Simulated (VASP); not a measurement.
# LiH4IO2 (P-1) in VASP: single point with r2SCAN

Aim: the single point of LiH4IO2 with r2SCAN.

All numbers are computed with VASP 6.6.1; they aren't measurements. Logs are shortened: lines on timing, memory, paths and dates and some standing lists are left out, and cuts for length are marked.

## (1) The structure

The typed cell holds 16 atoms: a = 5.491 Å, b = 6.888 Å, c = 7.017 Å, α = 61.90°, β = 80.72°, γ = 67.02°.

## (2) Single point, r2SCAN

POSCAR reads:

```
LiH4IO2
1.0
    5.4907582800      0.0000000000      0.0000000000
    2.6891829300      6.3414835200      0.0000000000
    1.1315552800      3.1101209300      6.1874624100
I Li O H
2 2 4 8
Direct
    0.2530900000      0.1325200000      0.2233800000
    0.7469100000      0.8674800000      0.7766200000
    0.2970000000      0.4060000000      0.4800000000
    0.7030000000      0.5940000000      0.5200000000
    0.9850000000      0.7067000000      0.3080000000
    0.0150000000      0.2933000000      0.6920000000
    0.6060000000      0.4825000000      0.3072000000
    0.3940000000      0.5175000000      0.6928000000
    0.9800000000      0.7100000000      0.1880000000
    0.0200000000      0.2900000000      0.8120000000
    0.0600000000      0.8000000000      0.2900000000
    0.9400000000      0.2000000000      0.7100000000
    0.5700000000      0.6100000000      0.1900000000
    0.4300000000      0.3900000000      0.8100000000
    0.7100000000      0.3800000000      0.2700000000
    0.2900000000      0.6200000000      0.7300000000
```

INCAR.step1 reads:

```
ALGO = Normal ; EDIFF = 1E-4
ENCUT = 520 ; GGA = PE
ISMEAR = -5 ; LASPH = T
LCHARG = F ; LREAL = Auto
LWAVE = T ; NBANDS = 40
NELM = 100 ; PREC = Accurate
SIGMA = 0.1
```

INCAR.step2 reads:

```
ALGO = Normal ; EDIFF = 1E-7
ENCUT = 520 ; ISIF = 2
ISMEAR = -5 ; ISTART = 1
LASPH = T ; LCHARG = F
LMIXTAU = T ; LREAL = Auto
LWAVE = F ; METAGGA = R2SCAN
NBANDS = 40 ; NELM = 100
PREC = Accurate ; SIGMA = 0.1
```

KPOINTS reads:

```
k-points
0
Gamma
  4 3 3
```

Potentials or basis: VASP PAW PBE potentials, release 64 (I, Li_sv, O, H).

The run is started by

```console
$ cat potpaw_PBE.64/I/POTCAR potpaw_PBE.64/Li_sv/POTCAR potpaw_PBE.64/O/POTCAR potpaw_PBE.64/H/POTCAR > POTCAR
$ cp INCAR.step1 INCAR
$ mpirun -np 1 vasp_std > vasp.out
$ cp INCAR.step2 INCAR
$ mpirun -np 1 vasp_std > vasp.out
```

OUTCAR:

```text
EDIFF = 1E-7
   ENCUT = 520
   ISIF = 2
   ISMEAR = -5
   ISTART = 1
   LASPH = T
   LREAL = Auto
   METAGGA = R2SCAN
   NELM = 100
   PREC = Accurate

 ion  position               nearest neighbor table
   1  0.253  0.133  0.223-
   2  0.747  0.867  0.777-
   3  0.297  0.406  0.480-   7 2.01   5 2.05   6 2.08   8 2.18
   4  0.703  0.594  0.520-   8 2.01   6 2.05   5 2.08   7 2.18
   5  0.985  0.707  0.308-   9 0.84  11 0.84   3 2.05   4 2.08
   6  0.015  0.293  0.692-  10 0.84  12 0.84   4 2.05   3 2.08
   7  0.606  0.483  0.307-  15 0.84  13 0.85   3 2.01   4 2.18
   8  0.394  0.517  0.693-  16 0.84  14 0.85   4 2.01   3 2.18
   9  0.980  0.710  0.188-   5 0.84
  10  0.020  0.290  0.812-   6 0.84
  11  0.060  0.800  0.290-   5 0.84
  12  0.940  0.200  0.710-   6 0.84
  13  0.570  0.610  0.190-   7 0.85
  14  0.430  0.390  0.810-   8 0.85
  15  0.710  0.380  0.270-   7 0.84
  16  0.290  0.620  0.730-   8 0.84

  LATTYP: Found a triclinic cell.
 ALAT       =    13.3751360491
 B/A-ratio  =     0.5183323361
 C/A-ratio  =     0.9258112262
 COS(alpha) =     0.0049485697
 COS(beta)  =     0.4738157549
 COS(gamma) =     0.8627360786

  Lattice vectors:

 A1 = (   7.1607783500,  -9.4516044500,  -6.1874624100)
 A2 = (   2.8015753500,  -6.3414835200,   0.0000000000)
 A3 = (   0.4260723700,   0.1212416600, -12.3749248200)

Analysis of symmetry for initial positions (statically):
=====================================================================
 Subroutine PRICEL returns:
 Original cell was already a primitive cell.

 Routine SETGRP: Setting up the symmetry group for a
 triclinic supercell.

 Subroutine GETGRP returns: Found  2 space group operations
 (whereof  2 operations were pure point group operations)
 out of a pool of  2 trial point group operations.

The static configuration has the point symmetry S_2 .

Analysis of symmetry for dynamics (positions and initial velocities):
=====================================================================
 Subroutine PRICEL returns:
 Original cell was already a primitive cell.

 Routine SETGRP: Setting up the symmetry group for a
 triclinic supercell.

 Subroutine GETGRP returns: Found  2 space group operations
 (whereof  2 operations were pure point group operations)
 out of a pool of  2 trial point group operations.

[... 128 lines left out ...]
   IBRION =     -1    ionic relax: 0-MD 1-quasi-New 2-CG
   NFREE  =      0    steps in history (QN), initial steepest desc. (CG)
   ISIF   =      2    stress and relaxation
   ISYM   =      2    0-nonsym 1-usesym 2-fastsym
   POTIM  = 0.5000    time-step for ionic-motion
   TEBEG  =    0.0;   TEEND  =   0.0 temperature during run
   PSTRESS=    0.0 pullay stress
   NELECT =      52.0000    total number of electrons
   NUPDOWN=      -1.0000    fix difference up-down
   EMIN   =  10.00;   EMAX   =-10.00  energy-range for DOS
   EFERMI =   0.00;   METHOD = LEGACY
   ISMEAR =    -5;   SIGMA  =   0.10  broadening in eV -4-tet -1-fermi 0-gaus
   EFERMI_NEDOS =   21; number of points for ismear=-14 and -15
   IALGO  =     38    algorithm
   IMIX   =      4    mixing-type and parameters
     AMIX     =   0.40;   BMIX     =  1.00
     AMIX_MAG =   1.60;   BMIX_MAG =  1.00
  volume/ion in A,a.u.               =      13.47        90.87
  Fermi-wavevector in a.u.,A,eV,Ry     =   1.019289  1.926177 14.135775  1.038950
  Thomas-Fermi vector in A             =   2.152794
   LORBIT       =      0    0 simple, 1 ext, 2 COOP (PROOUT), +10 PAW based schemes
   METAGGA = R2SCAN    functional components
   LHFCALC =     F    Hartree Fock is set to
   AEXX    =    0.0000 exact exchange contribution
   IVDW    =     0    specifies the selected vdW correction
   LEPSILON=     F    determine dielectric tensor
   LRPA    =     F    only Hartree local field effects (RPA)
 non-spin polarized calculation
 Fermi weights with tetrahedron method with Bloechl corrections
  energy-cutoff  :      520.00
  volume of cell :      215.44
 maximum number of plane-waves:      5818
 NGX is ok and might be reduce to    42
   NGX = 21   NGY = 25   NGZ = 27

 number of electron      51.9999994 magnetization

 Free energy of the ion-electron system (eV)
  ---------------------------------------------------
  ext. energy  EPLUGINS =         0.00000000
  ---------------------------------------------------
  free energy    TOTEN  =      -119.11696866 eV

  energy without entropy =     -119.11696866  energy(sigma->0) =     -119.11696866

 E-fermi :   0.1303     XC(G=0):  -8.0256

 val. band max:       -0.0015836579   @ k =   0.2500  -0.3333   0.3333
 cond. band min:       4.1540590330   @ k =   0.0000   0.0000   0.0000
 fundamental gap:      4.1556426909
 Fermi energy:         0.1302961366

 k-point     1 :       0.0000    0.0000    0.0000
  band No.  band energies     occupation
      1     -46.1247      2.00000
      2     -46.1165      2.00000
      3     -24.2075      2.00000
      4     -24.1256      2.00000
      5     -24.0385      2.00000
      6     -23.9974      2.00000
[... 768 lines left out ...]
     37       9.5253      0.00000
     38      10.0680      0.00000
 [bands above 38 left out]

------------------------ aborting loop because EDIFF is reached ----------------------------------------

  FORCE on cell =-STRESS in cart. coord.  units (eV):
  Direction    XX          YY          ZZ          XY          YZ          ZX
  --------------------------------------------------------------------------------------
  -------------------------------------------------------------------------------------
  Total       11.1419917     29.6275220     27.6999224      4.2106555      2.1477265      0.2053953
  in kB       82.8586104    220.3282298    205.9934293     31.3129891     15.9717972      1.5274439
  external PRESSURE =     169.7267565 kB  Pullay stress =       0.0000000 kB

 VOLUME and BASIS-vectors are now :
 -----------------------------------------------------------------------------
  energy-cutoff  :      520.00
  volume of cell :      215.44
      direct lattice vectors                 reciprocal lattice vectors
     5.490758280  0.000000000  0.000000000     0.182124207 -0.077231977  0.005513921
     2.689182930  6.341483520  0.000000000     0.000000000  0.157691808 -0.079263607
     1.131555280  3.110120930  6.187462410     0.000000000  0.000000000  0.161617143

 POSITION                                       TOTAL-FORCE (eV/Angst)
 -----------------------------------------------------------------------------------
      1.99879      1.53511      1.38216         0.043349     -0.012801     -0.032897
      7.31270      7.91649      4.80531        -0.043349      0.012801      0.032897
      3.26571      4.06750      2.96998        -0.167446     -0.195728      0.278632
      6.04579      5.38410      3.21748         0.167446      0.195728     -0.278632
      7.65736      5.43944      1.90574        -5.088410     -2.282372     10.860514
      1.65413      4.01216      4.28172         5.088410      2.282372    -10.860514
[... 8 lines left out ...]
      5.22585      3.24950      1.67061         3.476464    -10.264225     -2.353388
      4.08565      6.20211      4.51685        -3.476464     10.264225      2.353388
 -----------------------------------------------------------------------------------
    total drift:                                0.000000      0.000000      0.000000

  FREE ENERGIE OF THE ION-ELECTRON SYSTEM (eV)
  ---------------------------------------------------
  free  energy   TOTEN  =      -119.1169686581 eV

  energy  without entropy=     -119.1169686581  energy(sigma->0) =     -119.11696866
```

OUTCAR.step1:

```text
EDIFF = 1E-4
   ENCUT = 520
   GGA = PE
   ISMEAR = -5
   LASPH = T
[... 1048 lines left out ...]
      7.65736      5.43944      1.90574        -5.360698     -2.331054     11.273591
      1.65413      4.01216      4.28172         5.360698      2.331054    -11.273591
[... 8 lines left out ...]
      5.22585      3.24950      1.67061         3.622127    -10.687554     -2.486278
      4.08565      6.20211      4.51685        -3.622127     10.687554      2.486278
 -----------------------------------------------------------------------------------
    total drift:                                0.000000      0.000000      0.000000

  FREE ENERGIE OF THE ION-ELECTRON SYSTEM (eV)
  ---------------------------------------------------
  free  energy   TOTEN  =       -66.0052935619 eV

  energy  without entropy=      -66.0052935619  energy(sigma->0) =      -66.00529356
```

OSZICAR.step1:

```text
N       E                     dE             d eps       ncg     rms          rms(c)
DAV:   1     0.380357842307E+03    0.38036E+03   -0.23335E+04  1520   0.118E+03
DAV:   2    -0.315766078466E+02   -0.41193E+03   -0.39748E+03  1752   0.291E+02
DAV:   3    -0.731078401125E+02   -0.41531E+02   -0.41369E+02  2224   0.920E+01
DAV:   4    -0.753535021235E+02   -0.22457E+01   -0.22330E+01  2832   0.167E+01
DAV:   5    -0.755003721174E+02   -0.14687E+00   -0.14686E+00  2032   0.284E+00    0.188E+01
DAV:   6    -0.663052117736E+02    0.91952E+01   -0.27005E+01  1800   0.254E+01    0.669E+00
DAV:   7    -0.660898707031E+02    0.21534E+00   -0.25230E+00  1952   0.630E+00    0.428E+00
DAV:   8    -0.660293609808E+02    0.60510E-01   -0.64082E-01  1952   0.399E+00    0.121E+00
DAV:   9    -0.660001820559E+02    0.29179E-01   -0.17926E-01  2072   0.208E+00    0.296E-01
DAV:  10    -0.660044167994E+02   -0.42347E-02   -0.18630E-02  1976   0.585E-01    0.126E-01
DAV:  11    -0.660050145870E+02   -0.59779E-03   -0.91187E-04  2056   0.135E-01    0.896E-02
DAV:  12    -0.660052428088E+02   -0.22822E-03   -0.30833E-04  1472   0.762E-02    0.233E-02
DAV:  13    -0.660052935619E+02   -0.50753E-04   -0.73068E-05  1368   0.367E-02
   1 F= -.66005294E+02 E0= -.66005294E+02  d E =0.000000E+00
```

It took 16 min on 1 thread of Intel Xeon Platinum 8488C (Sapphire Rapids), shared host; peak memory 0.43 GiB.

What came out:

```
Free energy            : -119.1170 eV
Largest force          : 12.209 eV/Å
Band gap on the k mesh : 4.16 eV, indirect (least direct gap 4.20 eV)
```

Forces on the atoms (eV/Å):
```
I     0.043  -0.013  -0.033
I    -0.043   0.013   0.033
Li   -0.167  -0.196   0.279
Li    0.167   0.196  -0.279
O    -5.088  -2.282  10.861
O     5.088   2.282 -10.861
O    -3.443   5.006  10.384
O     3.443  -5.006 -10.384
H    -2.533  -4.755  -9.988
H     2.533   4.755   9.988
H     7.559   7.157  -1.061
H    -7.559  -7.157   1.061
H     0.044   5.409  -8.080
H    -0.044  -5.409   8.080
H     3.476 -10.264  -2.353
H    -3.476  10.264   2.353
```

Levels at points of the mesh, in eV from the valence-band top:
```csv
k point,band 22,band 23,band 24,band 25,band 26,band 27,band 28,band 29,band 30,band 31
"(0.00, 0.00, 0.00)",-0.95,-0.70,-0.67,-0.19,-0.04,4.16,5.92,6.44,7.34,7.45
"(0.50, 0.00, 0.00)",-1.01,-0.83,-0.76,-0.37,-0.32,5.47,5.70,6.67,7.08,7.37
```

Caveat: the cutoff is under 1.25 times the usual one of these potentials, so pressure, stress and relaxed cells hold a basis-set (Pulay) error; the PAW data sets were made with another functional, which shifts forces and pressure a little; spin-orbit coupling is left out, which moves the levels of the heavy elements; an odd mesh through Γ misses points on the zone boundary, where band edges often lie. r2SCAN opens gaps a little over a GGA but as a rule still falls short of measured ones.
